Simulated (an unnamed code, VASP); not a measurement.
# CoO in two plane-wave programs, part 2 of 3

Aim: how closely do two programs agree when they are given the same cell, functional and k mesh? The two relaxations start from unlike cells of this crystal (the structure described is the unnamed code's start), so only their ends are compared.

VASP 6.6.1 and the unnamed code.

So far: The starting structure; the unnamed code: relaxation of cell and atoms, PBEsol, DFT+U, pair 1.

### 3. VASP: relaxation of cell and atoms, PBEsol, DFT+U, pair 1

Level of this step: PBEsol, DFT+U (Co d 3.32 eV), spin-polarised from an antiferromagnetic start; plane waves and PAW (Co, O) (VASP).

Its own start cell and the same functional, mesh and smearing now go to VASP, with its own data sets.

Lines of VASP's logs that name or quote its potential files are left out.

Contents of INCAR:

```
SYSTEM = CoO
PREC = Accurate
ENCUT = 600
EDIFF = 1E-07
NELM = 200
ISMEAR = 0
SIGMA = 0.02
LREAL = .FALSE.
ALGO = Normal
GGA = PS
NBANDS = 23
ISPIN = 2
MAGMOM = -2.5 2.5 0 -0
LDAU = .TRUE.
LDAUTYPE = 2
LDAUL = 2 -1
LDAUU = 3.32 0
LDAUJ = 0 0
LDAUPRINT = 1
LASPH = .TRUE.
LMAXMIX = 4
LORBIT = 11
LWAVE = .FALSE.
LCHARG = .FALSE.
ISIF = 3
IBRION = 2
NSW = 80
EDIFFG = -0.005
GGA_COMPAT = .FALSE.
NELMIN = 4
KPAR = 2
```

Contents of POSCAR:

```
CoO
1.0
    2.0195599269      0.0000000000     -2.0195599269
    2.0195599269     -2.0195599269      0.0000000000
   -2.2717813003     -2.2717813003     -4.2913412272
Co O
2 2
Direct
    0.0000000000      0.5000000000      0.5000000000
    0.0000000000      0.0000000000      0.0000000000
    0.5000000000      0.2500000000      0.7500000000
    0.5000000000      0.7500000000      0.2500000000
```

Contents of KPOINTS:

```
Automatic mesh
0
Gamma
10 10 10
0 0 0
```

Potentials, in the order of the species: Co and O (PBE family, release 64).

The run is started by

```bash
> mpirun -np 2 vasp_std
```

Numbers of over 12 decimals in the logs are rounded to 6 here.

The program printed:

```text
[banner, memory and clock lines left out]
running    2 mpi-ranks, on    1 nodes
 distrk:  each k-point on    1 cores,    2 groups
 distr:  one band on    1 cores,    1 groups

 POSCAR found type information on POSCAR CoO
 POSCAR found :  2 types and       4 ions
|                                                                             |
|               ----> ADVICE to this user running VASP <----                  |
|                                                                             |
|     You enforced a specific xc type in the INCAR file but a different       |
|     [... a line on the potential file left out ...]
|     I HOPE YOU KNOW WHAT YOU ARE DOING!                                     |
|                                                                             |

 LDA part: xc-table for (Slater+PW92), standard interpolation
 POSCAR, INCAR and KPOINTS ok, starting setup
 FFT: planning ... GRIDC
 FFT: planning ... GRID_SOFT
 FFT: planning ... GRID
 WAVECAR not read
 entering main loop
       N       E                     dE             d eps       ncg     rms          rms(c)
DAV:   1     0.256598199039E+03    0.25660E+03   -0.15549E+04 10872   0.182E+03
DAV:   2    -0.648504373217E+00   -0.25725E+03   -0.23368E+03 11050   0.370E+02
DAV:   3    -0.275106712278E+02   -0.26862E+02   -0.25814E+02 12758   0.139E+02
DAV:   4    -0.281273099043E+02   -0.61664E+00   -0.61509E+00 11877   0.215E+01
DAV:   5    -0.281455705143E+02   -0.18261E-01   -0.18258E-01 14820   0.348E+00    0.235E+01
DAV:   6    -0.249717255569E+02    0.31738E+01   -0.28602E+01 15417   0.100E+02    0.247E+01
DAV:   7    -0.246245860898E+02    0.34714E+00   -0.91691E+00 13195   0.624E+01    0.119E+01
DAV:   8    -0.251174492297E+02   -0.49286E+00   -0.25456E+00 14397   0.127E+01    0.804E+00
DAV:   9    -0.254133153667E+02   -0.29587E+00   -0.25344E+00 18075   0.194E+01    0.271E+00
DAV:  10    -0.257015682003E+02   -0.28825E+00   -0.29819E-01 15788   0.134E+01    0.111E+00
DAV:  11    -0.257821812411E+02   -0.80613E-01   -0.65651E-02 15954   0.408E+00    0.760E-01
DAV:  12    -0.258039864614E+02   -0.21805E-01   -0.10103E-02 15314   0.117E+00    0.523E-01
DAV:  13    -0.258171008254E+02   -0.13114E-01   -0.21239E-02 15741   0.202E+00    0.220E-01
DAV:  14    -0.258190930593E+02   -0.19922E-02   -0.33192E-03 14811   0.920E-01    0.869E-02
DAV:  15    -0.258191613063E+02   -0.68247E-04   -0.43131E-04 15425   0.369E-01    0.403E-02
DAV:  16    -0.258191948848E+02   -0.33579E-04   -0.94281E-05 16150   0.124E-01    0.197E-02
DAV:  17    -0.258191970570E+02   -0.21722E-05   -0.11748E-05 16881   0.444E-02    0.962E-03
DAV:  18    -0.258192004203E+02   -0.33633E-05   -0.69911E-06 16091   0.422E-02    0.472E-03
DAV:  19    -0.258192006241E+02   -0.20378E-06   -0.12893E-06 15313   0.146E-02    0.177E-03
DAV:  20    -0.258192005817E+02    0.42427E-07   -0.24866E-07 10156   0.505E-03
   1 F= -.25819201E+02 E0= -.25819201E+02  d E =-.258192E+02  mag=    -0.0000
[...]
2 F= -.25906582E+02 E0= -.25906582E+02  d E =-.873812E-01  mag=     0.0000
[...]
3 F= -.25911756E+02 E0= -.25911756E+02  d E =-.925556E-01  mag=     0.0000
[...]
4 F= -.25944161E+02 E0= -.25944161E+02  d E =-.324051E-01  mag=     0.0000
[...]
5 F= -.25944197E+02 E0= -.25944197E+02  d E =-.324405E-01  mag=    -0.0000
 curvature:  -0.78 expect dE=-0.245E-04 dE for cont linesearch -0.896E-07
 ZBRENT: accuracy reached
 trial: gam= 0.01203 g(F)=  0.843E-58 g(S)=  0.313E-04 ort = 0.979E-04 (trialstep = 0.107E+01)
 search vector abs. value=  0.458E-04
 bond charge predicted
       N       E                     dE             d eps       ncg     rms          rms(c)
DAV:   1    -0.259443623059E+02   -0.16572E-03   -0.54553E-03 11652   0.815E-01    0.952E-02
DAV:   2    -0.259442310073E+02    0.13130E-03   -0.36912E-04 12422   0.277E-01    0.615E-02
DAV:   3    -0.259442199593E+02    0.11048E-04   -0.24126E-05 12560   0.625E-02    0.361E-02
DAV:   4    -0.259442147197E+02    0.52396E-05   -0.22233E-06 13344   0.188E-02    0.141E-02
DAV:   5    -0.259442130946E+02    0.16251E-05   -0.15093E-06 13902   0.139E-02    0.223E-03
DAV:   6    -0.259442131147E+02   -0.20072E-07   -0.20670E-07  8933   0.525E-03
   6 F= -.25944213E+02 E0= -.25944213E+02  d E =-.164323E-04  mag=    -0.0000
 trial-energy change:   -0.000016  1 .order   -0.000017   -0.000035    0.000001
 step:   1.0372(harm=  1.0396)  dis= 0.00000  next Energy=   -25.944213 (dE=-0.164E-04)
 reached required accuracy - stopping structural energy minimisation
```

Hardware: 2 MPI ranks of Intel Xeon Platinum 8375C at 2.90GHz (Ice Lake), shared host.

OUTCAR, selected parts (step 3):

```text
ion  position               nearest neighbor table
   1  0.000  0.500  0.500-   3 2.08   4 2.08   4 2.08   3 2.08   3 2.08   4 2.08   2 3.04   2 3.04
                             2 3.04   2 3.04   2 3.04   2 3.04
   2  0.000  0.000  0.000-   3 2.08   4 2.08   3 2.08   4 2.08   3 2.08   4 2.08   1 3.04   1 3.04
                             1 3.04   1 3.04   1 3.04   1 3.04
   3  0.500  0.250  0.750-   1 2.08   2 2.08   1 2.08   2 2.08   1 2.08   2 2.08
   4  0.500  0.750  0.250-   1 2.08   2 2.08   2 2.08   1 2.08   1 2.08   2 2.08

  LATTYP: Found a trigonal (rhomboedric) cell.
 ALAT       =     5.3607452916
 COS(alpha) =     0.8580736141

 Subroutine GETGRP returns: Found 12 space group operations
 (whereof 12 operations were pure point group operations)

The static configuration has the point symmetry D_3d.

 Found    116 irreducible k-points:

   k-points           NKPTS =    116   k-points in BZ     NKDIM =    116   number of bands    NBANDS=     23

   dimension x,y,z NGX =    24 NGY =   24 NGZ =   48
   dimension x,y,z NGXF=    48 NGYF=   48 NGZF=   96

   ENCUT  =  600.0 eV  44.10 Ry    6.64 a.u.   5.70  5.70 10.71*2*pi/ulx,y,z

   NELECT =      30.0000    total number of electrons

 k-points in reciprocal lattice and weights: Automatic mesh
   0.00000000  0.00000000  0.00000000       0.001
   0.10000000  0.00000000 -0.00000000       0.006
   0.20000000  0.00000000 -0.00000000       0.006
   0.30000000  0.00000000 -0.00000000       0.006
   0.40000000  0.00000000  0.00000000       0.006
   0.50000000  0.00000000 -0.00000000       0.003
   0.00000000  0.10000000  0.00000000       0.006
   0.20000000  0.10000000 -0.00000000       0.012
   0.30000000  0.10000000 -0.00000000       0.012
[...]
0.40000000  0.00000000  0.20000000       0.006
[...]
0.6327 -0.2907 -0.1270 -0.2907  0.0000
 -0.2907  0.6327  0.0635 -0.2907 -0.1100
 -0.1270  0.0635  0.1974  0.0635 -0.0000
 -0.2907 -0.2907  0.0635  0.6327  0.1100
  0.0000 -0.1100 -0.0000  0.1100  0.1974

 occupancies and eigenvectors

  o =  0.0512  v =  0.0000  0.0000  0.0000  0.0000  0.0000 -0.5774 -0.5774  0.0000 -0.5774 -0.0000      0.0000  0.0000  0.0000  0.0000  0.0000  0.0000  0.0000  0.0000  0.0000  0.0000
  o =  0.1655  v =  0.0000  0.0000  0.0000  0.0000  0.0000  0.0014  0.1414  0.0081 -0.1428  0.9796      0.0000  0.0000  0.0000  0.0000  0.0000  0.0000  0.0000  0.0000  0.0000  0.0000
  o =  0.1655  v =  0.0000  0.0000  0.0000  0.0000  0.0000 -0.1641  0.0832 -0.9796  0.0809  0.0081      0.0000  0.0000  0.0000  0.0000  0.0000  0.0000  0.0000  0.0000  0.0000  0.0000
  o =  0.9553  v =  0.0000  0.0000  0.0000  0.0000  0.0000 -0.2858  0.7898  0.0718 -0.5041 -0.1877      0.0000  0.0000  0.0000  0.0000  0.0000  0.0000  0.0000  0.0000  0.0000  0.0000
  o =  0.9553  v =  0.0000  0.0000  0.0000  0.0000  0.0000  0.7470 -0.1260 -0.1877 -0.6210 -0.0718      0.0000  0.0000  0.0000  0.0000  0.0000  0.0000  0.0000  0.0000  0.0000  0.0000
  o =  0.9648  v =  0.8111 -0.3257  0.0217 -0.4854  0.0025  0.0000  0.0000  0.0000  0.0000  0.0000      0.0000  0.0000  0.0000  0.0000  0.0000  0.0000  0.0000  0.0000  0.0000  0.0000
  o =  0.9648  v =  0.0922 -0.7485  0.0025  0.6563 -0.0217  0.0000  0.0000  0.0000  0.0000  0.0000      0.0000  0.0000  0.0000  0.0000  0.0000  0.0000  0.0000  0.0000  0.0000  0.0000
  o =  0.9703  v = -0.5774 -0.5774 -0.0000 -0.5774  0.0000  0.0000  0.0000  0.0000  0.0000  0.0000      0.0000  0.0000  0.0000  0.0000  0.0000  0.0000  0.0000  0.0000  0.0000  0.0000
  o =  1.0083  v =  0.0000 -0.0154  0.0000  0.0154  0.9998  0.0000  0.0000  0.0000  0.0000  0.0000      0.0000  0.0000  0.0000  0.0000  0.0000  0.0000  0.0000  0.0000  0.0000  0.0000
  o =  1.0083  v =  0.0178 -0.0089 -0.9998 -0.0089  0.0000  0.0000  0.0000  0.0000  0.0000  0.0000      0.0000  0.0000  0.0000  0.0000  0.0000  0.0000  0.0000  0.0000  0.0000  0.0000

 average (electrostatic) potential at core
       1 -80.4215       2 -80.4215       3 -67.4083       4 -67.4083

 E-fermi :   7.5212

 spin component 1
 k-point     1 :       0.0000    0.0000    0.0000
  band No.  band energies     occupation
    ...
     11       5.5060      1.00000
     12       5.8762      1.00000
     13       5.8763      1.00000
     14       6.3028      1.00000
     15       6.3029      1.00000
     16       9.6539      0.00000
     17       9.8051      0.00000
     18      11.0540      0.00000
     19      11.0542      0.00000
     20      13.4261      0.00000
    ...

 k-point     2 :       0.1000    0.0000   -0.0000
  band No.  band energies     occupation
    ...
     11       5.2849      1.00000
     12       5.9956      1.00000
     13       6.1400      1.00000
     14       6.4670      1.00000
     15       6.6127      1.00000
     16       9.6611      0.00000
     17      10.5101      0.00000
     18      10.8875      0.00000
     19      10.9488      0.00000
     20      14.0812      0.00000
    ...

 k-point     3 :       0.2000    0.0000   -0.0000
  band No.  band energies     occupation
    ...
     11       5.2050      1.00000
     12       6.0498      1.00000
     13       6.1876      1.00000
     14       6.6916      1.00000
     15       7.0776      1.00000
     16       9.7008      0.00000
     17      10.7807      0.00000
     18      10.7864      0.00000
     19      11.8754      0.00000
     20      15.3238      0.00000
    ...

 k-point     4 :       0.3000    0.0000   -0.0000
  band No.  band energies     occupation
    ...
     11       5.1791      1.00000
     12       6.0104      1.00000
     13       6.2985      1.00000
     14       6.6616      1.00000
     15       7.3104      1.00000
     16       9.7856      0.00000
     17      10.8165      0.00000
     18      10.9354      0.00000
     19      13.0402      0.00000
     20      15.7418      0.00000
    ...

 k-point     5 :       0.4000    0.0000    0.0000
  band No.  band energies     occupation
    ...
     11       5.0241      1.00000
     12       5.8972      1.00000
     13       6.4643      1.00000
     14       6.5271      1.00000
     15       7.3833      1.00000
     16       9.8791      0.00000
     17      11.0043      0.00000
     18      11.1754      0.00000
     19      13.5316      0.00000
     20      15.1193      0.00000
    ...

 k-point     6 :       0.5000    0.0000   -0.0000
  band No.  band energies     occupation
    ...
     11       4.8171      1.00000
     12       5.8480      1.00000
     13       6.4103      1.00000
     14       6.5901      1.00000
     15       7.4050      1.00000
     16       9.9207      0.00000
     17      11.1069      0.00000
     18      11.2851      0.00000
     19      13.5621      0.00000
     20      14.7735      0.00000
    ...

  Total       -0.0019520     -0.0019520     -0.0019520     -0.0002736     -0.0002736     -0.0002736
  in kB       -0.0841845     -0.0841845     -0.0841845     -0.0118001     -0.0118001     -0.0118001
  external PRESSURE =      -0.0841845 kB  Pullay stress =       0.0000000 kB

  energy-cutoff  :      600.00
  volume of cell :       37.15
      direct lattice vectors                 reciprocal lattice vectors
     2.106280389  0.000000000 -2.106280389     0.237868584  0.237868584 -0.236902014
     2.106280389 -2.106280389 -0.000000000     0.118451007 -0.356319591  0.118451007
    -2.089232092 -2.089232092 -4.195512481    -0.119417577 -0.119417577 -0.119417577

 POSITION                                       TOTAL-FORCE (eV/Angst)
 -----------------------------------------------------------------------------------
      0.00852     -2.09776     -2.09776         0.000000     -0.000000      0.000000
      0.01705     -4.19551     -4.19551         0.000000     -0.000000     -0.000000
      0.01279     -2.09349     -4.19977        -0.000000      0.000000      0.000000
      2.11054     -2.10202     -2.10202        -0.000000      0.000000     -0.000000
 -----------------------------------------------------------------------------------
    total drift:                                0.000000     -0.000000     -0.000000

  FREE ENERGIE OF THE ION-ELECTRON SYSTEM (eV)
  ---------------------------------------------------
  free  energy   TOTEN  =       -25.9442131147 eV

  energy  without entropy=      -25.9442131147  energy(sigma->0) =      -25.94421311

 reached required accuracy - stopping structural energy minimisation

 total charge
# of ion       s       p       d       tot
------------------------------------------
    1        0.315   0.397   7.183   7.895
    2        0.315   0.397   7.183   7.895
    3        1.546   3.448   0.000   4.994
    4        1.546   3.448   0.000   4.994
--------------------------------------------------
tot          3.722   7.691  14.365  25.779

 magnetization (x)
# of ion       s       p       d       tot
------------------------------------------
    1       -0.003  -0.000  -2.622  -2.625
    2        0.003   0.000   2.622   2.625
    3        0.000   0.000   0.000   0.000
    4        0.000   0.000   0.000   0.000
--------------------------------------------------
tot          0.000   0.000   0.000   0.000

[... 1 further part left out ...]
```

The magnetic state follows from one typed start and may not be the lowest. The run keeps the 12 symmetry operations of its start, so it cannot find a distortion of lower symmetry.

### 4. Side by side

Known differences besides the potentials themselves: VASP starts from the moments at which the unnamed code ended; U acts on the PAW sphere in VASP and on atomic orbitals in the unnamed code, so only states and trends compare; the data sets hold 46 valence electrons in the unnamed code (on its PAW soft_1 files) and 30 in VASP; the cutoff is 420 eV in the unnamed code and 600 eV in VASP; the unnamed code makes its cores anew for this functional, VASP keeps those of its PBE data sets; the unnamed code adds a Pulay correction to the stress that steers its cell, VASP none; site moments are counted in spheres of each program's own size. Total energies have different zeros and are not compared.

Compared:

| quantity | unnamed code | VASP | difference |
| --- | --- | --- | --- |
| volume (Å³) | 38.01 | 37.15 | +2.32 % |
| edge a after relaxation, in the typed setting (Å) | 3.002 | 2.979 | +0.79 % |
| edge c after relaxation, in the typed setting (Å) | 5.169 | 5.131 | +0.74 % |
| moment on Co1 (μB) | -2.50 | -2.62 | +0.12 |
| moment on Co2 (μB) | 2.50 | 2.62 | -0.12 |

[end of part 2 of 3]

[Lines on the potential files, build, host, timing and source positions are cut from VASP's logs without a mark.]

[Logs are printed without paths, hosts, clocks, repeated set-up lines and the standing remarks that a program may print on its own settings, such as how far it seeks lower states.]

[Hosts, paths, dates, database ids (printed as entryN), source tags and the programs' standing remarks are cut or masked in the printed files.]

[VASP runs that did not converge can be left out without a line of their own.]
